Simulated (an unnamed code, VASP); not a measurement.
# TeAs: 3 runs at one level of theory

```
CELL_PARAMETERS angstrom
0.00000 2.84387 2.84387
2.84387 0.00000 2.84387
2.84387 2.84387 0.00000
ATOMIC_POSITIONS crystal
Te 0.50000 0.50000 0.50000
As 0.00000 0.00000 0.00000
```

The cell comes from a database or a generator and needn't be the stable form of this composition.

Alike in all runs: task electric field gradients; functional LDA; k mesh 8 × 8 × 8; occupations gaussian, width 0.1 eV; no spin polarisation; no spin-orbit coupling. LDA stands for any of its common fits. Pressure is positive in compression and, in plane waves, holds the error of the finite cutoff, which the unnamed code's Pulay term estimates and takes out.

```csv
program and potentials,plane-wave cutoff (eV),notes,band gap (eV),pressure (GPa)
"unnamed code, unnamed-code PAW",420,"potentials made for PBE, which the unnamed code adapts in part; 15.5 valence electrons an atom on average; Pulay term of +0.04 GPa included",no gap,5.86
"VASP, LDA PAW files As, Te, 520 eV",520,5.5 valence electrons an atom on average,no gap,6.13
"unnamed code, PAW datasets made for the crystal",180,5.5 valence electrons an atom on average,no gap,5.88
```

None finds a gap. The pressure spans 5.86 (unnamed code, unnamed-code PAW) to 6.13 GPa (VASP, LDA PAW files As, Te, 520 eV).

Differences between rows come from potentials, basis sets and numerical settings, since the functional is the same but for its coding. Runs on potential files found faulty are left out.

Wall times: unnamed code (2 runs), 3.1 to 3.4 s each on one thread. They ran on various Arm Neoverse and Intel Xeon processors. The hosts were shared with other jobs. The unnamed code was a development build.
